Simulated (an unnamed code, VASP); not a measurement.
# Cross-check of Si4Rh3 (Pnma) between VASP and the unnamed code, part 3 of 3

One calculation is typed for both programs; each brings its own data sets. How far apart do they land? Of the first pair: The structure shown is the start of the unnamed-code relaxation below; VASP solves that cell, so the two are compared at the walk's first step.

VASP 6.6.1 and the unnamed code.

So far. Step 3 (VASP: single point, PBEsol, start cell, pair 1): The run ends at a pressure of -2.36 GPa, with forces up to 0.25 eV/Å.

**6. VASP: single point, PBEsol, relaxed cell, pair 2**

Level of this step: PBEsol; plane waves and PAW (Si, Rh_pv) (VASP).

The same cell, functional, mesh and smearing now go to VASP, with its own data sets.

INCAR

```
SYSTEM = Si4Rh3
PREC = Accurate
ENCUT = 500
EDIFF = 1E-06
NELM = 120
ISMEAR = -1
SIGMA = 0.05
LREAL = .FALSE.
ALGO = Normal
GGA = PS
NBANDS = 144
LASPH = .TRUE.
LORBIT = 11
LWAVE = .FALSE.
LCHARG = .FALSE.
ISIF = 2
GGA_COMPAT = .FALSE.
KPAR = 4
```

POSCAR

```
Si4Rh3
1.0
   18.7462455000      0.0000000000      0.0000000000
    0.0000000000      3.6229927814      0.0000000000
    0.0000000000      0.0000000000      5.7823882645
Si Rh
16 12
Direct
    0.1433855848      0.2500000000      0.3890681946
    0.8566144152      0.7500000000      0.6109318054
    0.3566144152      0.7500000000      0.8890681946
    0.6433855848      0.2500000000      0.1109318054
    0.2318665749      0.7500000000      0.2190165902
    0.7681334251      0.2500000000      0.7809834098
    0.2681334251      0.2500000000      0.7190165902
    0.7318665749      0.7500000000      0.2809834098
    0.4096706478      0.2500000000      0.4328090060
    0.5903293522      0.7500000000      0.5671909940
    0.0903293522      0.7500000000      0.9328090060
    0.9096706478      0.2500000000      0.0671909940
    0.0495376643      0.7500000000      0.4792792946
    0.9504623357      0.2500000000      0.5207207054
    0.4504623357      0.2500000000      0.9792792946
    0.5495376643      0.7500000000      0.0207207054
    0.0320441757      0.2500000000      0.1862526372
    0.9679558243      0.7500000000      0.8137473628
    0.4679558243      0.7500000000      0.6862526372
    0.5320441757      0.2500000000      0.3137473628
    0.1760517503      0.2500000000      0.0028219147
    0.8239482497      0.7500000000      0.9971780853
    0.3239482497      0.7500000000      0.5028219147
    0.6760517503      0.2500000000      0.4971780853
    0.3248896311      0.2500000000      0.1159768491
    0.6751103689      0.7500000000      0.8840231509
    0.1751103689      0.7500000000      0.6159768491
    0.8248896311      0.2500000000      0.3840231509
```

KPOINTS

```
Automatic mesh
0
Gamma
2 11 7
0 0 0
```

The projector-augmented-wave data sets are Si and Rh_pv (PBE family, release 64).

Command:

```sh
$ mpirun -np 4 vasp_std
```

What it wrote:

```text
[banner, memory and clock lines left out]
running    4 mpi-ranks, on    1 nodes
[...]
[... a notice as in an earlier step ...]

 [... a notice as in an earlier step ...]

 LDA part: xc-table for (Slater+PW92), standard interpolation
 POSCAR, INCAR and KPOINTS ok, starting setup
[...]
entering main loop
       N       E                     dE             d eps       ncg     rms          rms(c)
DAV:   1     0.256367119116E+04    0.25637E+04   -0.13365E+05 15984   0.168E+03
DAV:   2    -0.525239048167E+02   -0.26162E+04   -0.25126E+04 14968   0.484E+02
DAV:   3    -0.215983820331E+03   -0.16346E+03   -0.15885E+03 16808   0.111E+02
DAV:   4    -0.220408092072E+03   -0.44243E+01   -0.43955E+01 16024   0.171E+01
[...]
DAV:  16    -0.211647274875E+03    0.12326E-05   -0.50585E-06 13776   0.136E-02    0.603E-03
DAV:  17    -0.211647273831E+03    0.10431E-05   -0.10156E-06  8088   0.696E-03    0.159E-03
DAV:  18    -0.211647273833E+03   -0.14261E-08   -0.34437E-07  8064   0.178E-03
   1 F= -.21164727E+03 E0= -.21162947E+03  d E =-.356036E-01
```

From OUTCAR (step 6):

```text
  Total        0.4637000      0.5239811      0.5406669      0.0000000      0.0000000      0.0000000
  in kB        1.8917280      2.1376530      2.2057248      0.0000000      0.0000000      0.0000000
  external PRESSURE =       2.0783686 kB  Pullay stress =       0.0000000 kB

 POSITION                                       TOTAL-FORCE (eV/Angst)
 -----------------------------------------------------------------------------------
      2.68794      0.90575      2.24974        -0.004230      0.000000      0.003890
     16.05830      2.71724      3.53264         0.004230      0.000000     -0.003890
      6.68518      2.71724      5.14094         0.004230      0.000000      0.003890
     12.06106      0.90575      0.64145        -0.004230      0.000000     -0.003890
      4.34663      2.71724      1.26644        -0.000652      0.000000     -0.003452
     14.39962      0.90575      4.51595         0.000652      0.000000      0.003452
      5.02650      0.90575      4.15763         0.000652     -0.000000     -0.003452
     13.71975      2.71724      1.62476        -0.000652      0.000000      0.003452
      7.67979      0.90575      2.50267         0.002104      0.000000      0.004048
     11.06646      2.71724      3.27972        -0.002104     -0.000000     -0.004048
      1.69334      2.71724      5.39386        -0.002104      0.000000      0.004048
     17.05291      0.90575      0.38852         0.002104      0.000000     -0.004048
      0.92865      2.71724      2.77138        -0.000367      0.000000     -0.000651
     17.81760      0.90575      3.01101         0.000367      0.000000      0.000651
[...]
-----------------------------------------------------------------------------------
    total drift:                                0.000000     -0.000000      0.000000

  FREE ENERGIE OF THE ION-ELECTRON SYSTEM (eV)
  ---------------------------------------------------
  free  energy   TOTEN  =      -211.6472738329 eV

  energy  without entropy=     -211.6116702242  energy(sigma->0) =     -211.62947203

[... 1 part as in an earlier step ...]

[... 2 further parts left out ...]
[key lines of the parts left out:]
E-fermi :  10.9172
```

The run ends at a pressure of 0.21 GPa, with forces up to 0.024 eV/Å.

**7. Differences**

What differs besides the data sets and the points named for the pairs above, as far as they apply: the data sets hold 268 valence electrons in the unnamed code (on its default PAW (the set named soft_2) files) and 244 in VASP; the cutoff is 420 eV in the unnamed code and 500 eV in VASP; the unnamed code's pressure holds a Pulay correction, VASP's none. Total energies have different zeros and are not compared.

Compared:

```
      quantity  unnamed  VASP  difference
pressure (GPa)    0.00  0.21       -0.21
```

The largest component of a force difference here is 19 meV/Å.

**8. Summary of results**

| Quantity | Value |
| --- | --- |
| r.m.s. force difference (single point, PBEsol, start cell, pair 1) | 7.5 meV/Å |
| difference in pressure (single point, PBEsol, relaxed cell, pair 2) | -0.21 GPa |
| r.m.s. force difference (single point, PBEsol, relaxed cell, pair 2) | 7.0 meV/Å |

**Reading.** The r.m.s. force difference is 7.5 meV/Å (single point, PBEsol, start cell, pair 1), within the 12 meV/Å picked in this series as the mark of a large difference. The data sets hold unlike numbers of valence electrons (268 in the unnamed code and 244 in VASP), so part of the differences may come from the potentials. How closely two codes agree says nothing of how well the functional describes the real material.

[Lines on the potential files, build, host, timing and source positions are cut from VASP's logs without a mark.]

[Logs are printed without paths, hosts, clocks, repeated set-up lines and the standing remarks that a program may print on its own settings, such as how far it seeks lower states.]

[Hosts, paths, dates, database ids (printed as entryN), source tags and the programs' standing remarks are cut or masked in the printed files.]

[VASP runs that did not converge can be left out without a line of their own.]
